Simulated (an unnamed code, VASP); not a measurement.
**Zr3N4: VASP beside the unnamed code**

Wanted: the spread between two codes on one cell, functional and k mesh.

Main program and level: unnamed code; plane waves, with VASP 6.6.1 beside it; single point at PBE, spin-orbit coupling and single point at PBE.

**1. Starting point**

The structure is cubic, space group I-43d (No. 220). Conventional cell: a = 6.740 Å, b = 6.740 Å, c = 6.740 Å, α = 90.00°, β = 90.00°, γ = 90.00°. Zr has 8 N at 2.19 to 2.49 Å nearest. Nearest to N lie 6 Zr at 2.19 to 2.49 Å. Farther neighbours and most contacts between anions are not listed.

Coordinates:

```
Zr N
1.0
    -3.37000    3.37000    3.37000
     3.37000   -3.37000    3.37000
     3.37000    3.37000   -3.37000
Zr N
6 8
Direct
  0.25000 0.62500 0.37500
  0.37500 0.25000 0.62500
  0.75000 0.87500 0.12500
  0.12500 0.75000 0.87500
  0.62500 0.37500 0.25000
  0.87500 0.12500 0.75000
  0.12600 0.12600 0.12600
  0.87400 0.50000 0.00000
  0.50000 0.00000 0.37400
  0.00000 0.87400 0.50000
  0.37400 0.50000 0.00000
  0.62600 0.62600 0.62600
  0.00000 0.37400 0.50000
  0.50000 0.00000 0.87400
```

**2. VASP: single point, PBE, spin-orbit coupling**

A single point gives forces, pressure and levels at one fixed geometry, so differences don't come from the geometry; what else differs is listed under the comparison.

Lines of VASP's logs that name or quote its potential files are left out.

The input, INCAR:

```
SYSTEM = Zr3N4
PREC = Accurate
ENCUT = 450
EDIFF = 1E-08
NELM = 100
ISMEAR = 0
SIGMA = 0.01
LREAL = .FALSE.
ALGO = Normal
GGA = PE
LNONCOLLINEAR = .TRUE.
MAGMOM = 0 0 0 0 0 0 0 0 0 0 0 0 0 0 0 0 0 0 0 0 0 0 0 0 0 0 0 0 0 0 0 0 0 0 0 0 0 0 0 0 0 0
NBANDS = 140
GGA_COMPAT = .FALSE.
LASPH = .TRUE.
LSORBIT = .TRUE.
LMAXMIX = 4
LORBIT = 11
LWAVE = .TRUE.
LCHARG = .FALSE.
KPAR = 8
```

The input, POSCAR:

```
Zr3N4
1.0
   -3.3700000000      3.3700000000      3.3700000000
    3.3700000000     -3.3700000000      3.3700000000
    3.3700000000      3.3700000000     -3.3700000000
Zr N
6 8
Direct
    0.2500000000      0.6250000000      0.3750000000
    0.3750000000      0.2500000000      0.6250000000
    0.7500000000      0.8750000000      0.1250000000
    0.1250000000      0.7500000000      0.8750000000
    0.6250000000      0.3750000000      0.2500000000
    0.8750000000      0.1250000000      0.7500000000
    0.1260000000      0.1260000000      0.1260000000
    0.8740000000      0.5000000000      0.0000000000
    0.5000000000      0.0000000000      0.3740000000
    0.0000000000      0.8740000000      0.5000000000
    0.3740000000      0.5000000000      0.0000000000
    0.6260000000      0.6260000000      0.6260000000
    0.0000000000      0.3740000000      0.5000000000
    0.5000000000      0.0000000000      0.8740000000
```

The input, KPOINTS:

```
Automatic mesh
0
Gamma
4 4 4
0 0 0
```

The projector-augmented-wave data sets are Zr_sv_GW and N_GW (PBE family, release 64).

The run is started by

```
$ mpirun -np 16 vasp_ncl
```

Numbers of over 12 decimals in the logs are rounded to 6 here.

Output:

```text
[banner, memory and clock lines left out]
running   16 mpi-ranks, on    1 nodes
 distrk:  each k-point on    2 cores,    8 groups
 distr:  one band on    1 cores,    2 groups

 POSCAR found type information on POSCAR ZrN
 POSCAR found :  2 types and      14 ions
|                                                                             |
|           W    W    AA    RRRRR   N    N  II  N    N   GGGG   !!!           |
|           W    W   A  A   R    R  NN   N  II  NN   N  G    G  !!!           |
|           W    W  A    A  R    R  N N  N  II  N N  N  G       !!!           |
|           W WW W  AAAAAA  RRRRR   N  N N  II  N  N N  G  GGG   !            |
|           WW  WW  A    A  R   R   N   NN  II  N   NN  G    G                |
|           W    W  A    A  R    R  N    N  II  N    N   GGGG   !!!           |
|                                                                             |
|     For optimal performance we recommend to set                             |
|       NCORE = 2 up to number-of-cores-per-socket                            |
|     NCORE specifies how many cores store one orbital (NPAR=cpu/NCORE).      |
|     This setting can greatly improve the performance of VASP for DFT.       |
|     The default, NCORE=1 might be grossly inefficient on modern             |
|     multi-core architectures or massively parallel machines. Do your        |
|     Unfortunately you need to use the default for GW and RPA                |
|     calculations (for HF NCORE is supported but not extensively tested      |
|     yet).                                                                   |
|                                                                             |

 LDA part: xc-table for (Slater+PW92), standard interpolation
 POSCAR, INCAR and KPOINTS ok, starting setup
 FFT: planning ... GRIDC
 FFT: planning ... GRID_SOFT
 FFT: planning ... GRID
 WAVECAR not read
 entering main loop
       N       E                     dE             d eps       ncg     rms          rms(c)
DAV:   1     0.107075947073E+04    0.10708E+04   -0.58252E+04  2800   0.149E+03
DAV:   2    -0.714271644668E+02   -0.11422E+04   -0.10815E+04  4200   0.615E+02
DAV:   3    -0.184526653377E+03   -0.11310E+03   -0.11188E+03  3792   0.183E+02
DAV:   4    -0.189275646185E+03   -0.47490E+01   -0.47294E+01  4024   0.459E+01
DAV:   5    -0.189446058330E+03   -0.17041E+00   -0.16998E+00  3824   0.706E+00    0.339E+01
DAV:   6    -0.150860819148E+03    0.38585E+02   -0.21192E+02  3752   0.586E+01    0.122E+01
DAV:   7    -0.150496487156E+03    0.36433E+00   -0.16103E+01  3840   0.238E+01    0.603E+00
DAV:   8    -0.150276201688E+03    0.22029E+00   -0.18174E+00  3696   0.784E+00    0.161E+00
DAV:   9    -0.150235695275E+03    0.40506E-01   -0.41383E-01  3912   0.227E+00    0.552E-01
DAV:  10    -0.150233682671E+03    0.20126E-02   -0.25508E-02  3716   0.997E-01    0.283E-01
DAV:  11    -0.150234530087E+03   -0.84742E-03   -0.21979E-02  3840   0.602E-01    0.177E-01
DAV:  12    -0.150233427988E+03    0.11021E-02   -0.45158E-03  3824   0.307E-01    0.372E-02
DAV:  13    -0.150233431612E+03   -0.36245E-05   -0.36043E-04  3680   0.869E-02    0.111E-02
DAV:  14    -0.150233436860E+03   -0.52475E-05   -0.58383E-05  4040   0.295E-02    0.109E-02
DAV:  15    -0.150233433975E+03    0.28845E-05   -0.84467E-06  3840   0.135E-02    0.384E-03
DAV:  16    -0.150233434100E+03   -0.12428E-06   -0.46670E-06  3832   0.749E-03    0.160E-03
DAV:  17    -0.150233434062E+03    0.38030E-07   -0.46183E-07  3824   0.334E-03    0.218E-04
DAV:  18    -0.150233434129E+03   -0.67859E-07   -0.30663E-08  3008   0.879E-04    0.178E-04
DAV:  19    -0.150233434148E+03   -0.18574E-07   -0.25750E-09  2184   0.459E-04    0.496E-05
DAV:  20    -0.150233434161E+03   -0.13097E-07   -0.12371E-09  2112   0.230E-04    0.192E-05
DAV:  21    -0.150233434165E+03   -0.37617E-08   -0.47388E-10  2064   0.180E-04
   1 F= -.15023343E+03 E0= -.15023343E+03  d E =-.269896E-25  mag=    -0.0000    -0.0000    -0.0000
 writing wavefunctions
```

From OUTCAR (step 2):

```text
ion  position               nearest neighbor table
   1  0.250  0.625  0.375-   8 2.19  13 2.19  12 2.19   9 2.19
   2  0.375  0.250  0.625-   9 2.19  10 2.19  11 2.19  12 2.19
   3  0.750  0.875  0.125-   7 2.19  10 2.19  11 2.19  14 2.19
   4  0.125  0.750  0.875-   8 2.19  13 2.19   7 2.19  14 2.19
   5  0.625  0.375  0.250-  13 2.19  14 2.19  11 2.19  12 2.19
   6  0.875  0.125  0.750-   8 2.19   9 2.19   7 2.19  10 2.19
   7  0.126  0.126  0.126-   3 2.19   4 2.19   6 2.19
   8  0.874  0.500  0.000-   1 2.19   4 2.19   6 2.19
   9  0.500  0.000  0.374-   2 2.19   6 2.19   1 2.19
  10  0.000  0.874  0.500-   2 2.19   3 2.19   6 2.19
  11  0.374  0.500  0.000-   2 2.19   3 2.19   5 2.19
  12  0.626  0.626  0.626-   2 2.19   1 2.19   5 2.19
  13  0.000  0.374  0.500-   1 2.19   4 2.19   5 2.19
  14  0.500  0.000  0.874-   3 2.19   5 2.19   4 2.19

  LATTYP: Found a body centered cubic cell.
 ALAT       =     6.7400000000

 Subroutine GETGRP returns: Found 24 space group operations
 (whereof  3 operations were pure point group operations)

The static configuration has the point symmetry C_3 .
 The point group associated with its full space group is T_d .

 Found     10 irreducible k-points:

   k-points           NKPTS =     10   k-points in BZ     NKDIM =     10   number of bands    NBANDS=    140

   dimension x,y,z NGX =    40 NGY =   40 NGZ =   40
   dimension x,y,z NGXF=    80 NGYF=   80 NGZF=   80

   ENCUT  =  450.0 eV  33.07 Ry    5.75 a.u.  10.10 10.10 10.10*2*pi/ulx,y,z

   NELECT =     112.0000    total number of electrons

 k-points in reciprocal lattice and weights: Automatic mesh
   0.00000000  0.00000000  0.00000000       0.016
   0.25000000  0.00000000  0.00000000       0.188
   0.50000000  0.00000000  0.00000000       0.094
   0.25000000  0.25000000  0.00000000       0.188
  -0.25000000 -0.25000000  0.00000000       0.188
   0.25000000  0.25000000  0.25000000       0.016
  -0.25000000 -0.25000000 -0.25000000       0.016
  -0.25000000  0.25000000  0.25000000       0.094
   0.50000000  0.50000000  0.25000000       0.188
   0.50000000  0.50000000  0.50000000       0.016

 average (electrostatic) potential at core
       1 -96.7565       2 -96.7565       3 -96.7565       4 -96.7565       5 -96.7565
       6 -96.7565       7 -56.4028       8 -56.4028       9 -56.4028      10 -56.4028
      11 -56.4028      12 -56.4028      13 -56.4028      14 -56.4028

 E-fermi :  10.5233

 k-point     1 :       0.0000    0.0000    0.0000
  band No.  band energies     occupation
    ...
    108      10.3764      1.00000
    109      10.4524      1.00000
    110      10.4524      1.00000
    111      10.4524      1.00000
    112      10.4524      1.00000
    113      11.1111      0.00000
    114      11.1111      0.00000
    115      11.1111      0.00000
    116      11.1111      0.00000
    117      11.9120      0.00000
    ...

 k-point     2 :       0.2500    0.0000    0.0000
  band No.  band energies     occupation
    ...
    108       9.5343      1.00000
    109       9.9033      1.00000
    110       9.9042      1.00000
    111      10.1260      1.00000
    112      10.1285      1.00000
    113      11.8212      0.00000
    114      11.8383      0.00000
    115      11.9294      0.00000
    116      11.9553      0.00000
    117      12.4400      0.00000
    ...

 k-point     3 :       0.5000    0.0000    0.0000
  band No.  band energies     occupation
    ...
    108       8.9051      1.00000
    109       9.5152      1.00000
    110       9.5152      1.00000
    111       9.5257      1.00000
    112       9.5257      1.00000
    113      12.6590      0.00000
    114      12.6590      0.00000
    115      12.7006      0.00000
    116      12.7006      0.00000
    117      12.7665      0.00000
    ...

  Total        4.8922804      4.8922804      4.8922804      0.0000000      0.0000000      0.0000000
  in kB       51.2002672     51.2002672     51.2002672      0.0000000      0.0000000      0.0000000
  external PRESSURE =      51.2002672 kB  Pullay stress =       0.0000000 kB

  energy-cutoff  :      450.00
  volume of cell :      153.09
      direct lattice vectors                 reciprocal lattice vectors
    -3.370000000  3.370000000  3.370000000     0.000000000  0.148367953  0.148367953
     3.370000000 -3.370000000  3.370000000     0.148367953  0.000000000  0.148367953
     3.370000000  3.370000000 -3.370000000     0.148367953  0.148367953  0.000000000

 POSITION                                       TOTAL-FORCE (eV/Angst)
 -----------------------------------------------------------------------------------
      2.52750     -0.00000      1.68500        -0.000000     -0.000000      0.000000
      1.68500      2.52750      0.00000        -0.000000     -0.000000      0.000000
      0.84250     -0.00000      5.05500        -0.000000     -0.000000      0.000000
      5.05500      0.84250      0.00000        -0.000000     -0.000000      0.000000
     -0.00000      1.68500      2.52750        -0.000000     -0.000000      0.000000
      0.00000      5.05500      0.84250        -0.000000     -0.000000      0.000000
      0.42462      0.42462      0.42462         0.190593      0.190593      0.190593
     -1.26038      1.26038      4.63038         0.190593     -0.190593     -0.190593
     -0.42462      2.94538      0.42462        -0.190593     -0.190593      0.190593
      4.63038     -1.26038      1.26038        -0.190593      0.190593     -0.190593
      0.42462     -0.42462      2.94538         0.190593     -0.190593     -0.190593
      2.10962      2.10962      2.10962         0.190593      0.190593      0.190593
      2.94538      0.42462     -0.42462        -0.190593      0.190593     -0.190593
      1.26038      4.63038     -1.26038        -0.190593     -0.190593      0.190593
 -----------------------------------------------------------------------------------
    total drift:                                0.000002      0.000002      0.000002

  FREE ENERGIE OF THE ION-ELECTRON SYSTEM (eV)
  ---------------------------------------------------
  free  energy   TOTEN  =      -150.2334341649 eV

  energy  without entropy=     -150.2334341649  energy(sigma->0) =     -150.23343416

 Spin-Orbit-Coupling matrix elements
 Ion:    1  E_soc:     -0.2642665
 Ion:    2  E_soc:     -0.2642665
 Ion:    3  E_soc:     -0.2642665
 Ion:    4  E_soc:     -0.2642665
 Ion:    5  E_soc:     -0.2642665
 Ion:    6  E_soc:     -0.2642665
 Ion:    7  E_soc:     -0.0001493
 Ion:    8  E_soc:     -0.0001493
 Ion:    9  E_soc:     -0.0001493
 Ion:   10  E_soc:     -0.0001493
 Ion:   11  E_soc:     -0.0001493
 Ion:   12  E_soc:     -0.0001493
 Ion:   13  E_soc:     -0.0001493
 Ion:   14  E_soc:     -0.0001493

 total charge
# of ion       s       p       d       f       tot
--------------------------------------------------
    1        2.271   5.780   1.028   0.034   9.113
    2        2.271   5.780   1.028   0.034   9.113
    3        2.271   5.780   1.028   0.034   9.113
    4        2.271   5.780   1.028   0.034   9.113
    5        2.271   5.780   1.028   0.034   9.113
    6        2.271   5.780   1.028   0.034   9.113
    7        1.229   2.420   0.000   0.000   3.649
    8        1.229   2.420   0.000   0.000   3.649
    9        1.229   2.420   0.000   0.000   3.649
   10        1.229   2.420   0.000   0.000   3.649
   11        1.229   2.420   0.000   0.000   3.649
   12        1.229   2.420   0.000   0.000   3.649
   13        1.229   2.420   0.000   0.000   3.649
   14        1.229   2.420   0.000   0.000   3.649
--------------------------------------------------
tot         23.458  54.044   6.166   0.204  83.871

 magnetization (x)
# of ion       s       p       d       f       tot
--------------------------------------------------
    1       -0.000   0.000   0.000   0.000  -0.000
    2       -0.000   0.000  -0.000  -0.000  -0.000
    3        0.000  -0.000  -0.000  -0.000   0.000
    4        0.000   0.000  -0.000  -0.000  -0.000
    5        0.000   0.000   0.000   0.000   0.000
    6        0.000   0.000   0.000   0.000   0.000
    7       -0.000  -0.000   0.000   0.000  -0.000
    8        0.000   0.000   0.000   0.000   0.000
    9        0.000   0.000   0.000   0.000   0.000
   10       -0.000  -0.000   0.000   0.000  -0.000
   11       -0.000  -0.000   0.000   0.000  -0.000
   12        0.000   0.000   0.000   0.000   0.000
   13        0.000   0.000   0.000   0.000   0.000
   14       -0.000  -0.000   0.000   0.000  -0.000
--------------------------------------------------
tot          0.000  -0.000  -0.000   0.000  -0.000

 magnetization (y)
# of ion       s       p       d       f       tot
--------------------------------------------------
    1        0.000   0.000   0.000   0.000   0.000
    2       -0.000   0.000   0.000   0.000  -0.000
    3        0.000   0.000  -0.000   0.000   0.000
    4        0.000  -0.000  -0.000  -0.000   0.000
    5       -0.000   0.000  -0.000   0.000  -0.000
    6       -0.000   0.000  -0.000   0.000  -0.000
    7       -0.000  -0.000   0.000   0.000  -0.000
    8       -0.000  -0.000   0.000   0.000  -0.000
    9        0.000   0.000   0.000   0.000   0.000
   10        0.000   0.000   0.000   0.000   0.000
   11        0.000   0.000   0.000   0.000   0.000
   12        0.000   0.000   0.000   0.000   0.000
   13       -0.000  -0.000   0.000   0.000  -0.000
   14       -0.000  -0.000   0.000   0.000  -0.000
--------------------------------------------------
tot          0.000   0.000  -0.000   0.000  -0.000

 magnetization (z)
# of ion       s       p       d       f       tot
--------------------------------------------------
    1        0.000   0.000   0.000   0.000   0.000
    2        0.000  -0.000  -0.000  -0.000  -0.000
    3       -0.000   0.000   0.000   0.000   0.000
    4        0.000   0.000  -0.000   0.000   0.000
    5       -0.000   0.000   0.000   0.000  -0.000
    6        0.000  -0.000  -0.000  -0.000   0.000
    7       -0.000  -0.000   0.000   0.000  -0.000
    8       -0.000  -0.000   0.000   0.000  -0.000
    9       -0.000  -0.000   0.000   0.000  -0.000
   10       -0.000  -0.000   0.000   0.000  -0.000
   11        0.000   0.000   0.000   0.000   0.000
   12        0.000   0.000   0.000   0.000   0.000
   13        0.000   0.000   0.000   0.000   0.000
   14        0.000   0.000   0.000   0.000   0.000
--------------------------------------------------
tot          0.000  -0.000   0.000   0.000   0.000

[... 3 further parts left out ...]
```

The run ends at a pressure of 5.12 GPa, with forces up to 0.33 eV/Å.

(Continued in part 2 of 2.)

[Lines on the potential files, build, host, timing and source positions are cut from VASP's logs without a mark.]

[Logs are printed without paths, hosts, clocks, repeated set-up lines and the standing remarks that a program may print on its own settings, such as how far it seeks lower states.]

[Hosts, paths, dates, database ids (printed as entryN), source tags and the programs' standing remarks are cut or masked in the printed files.]
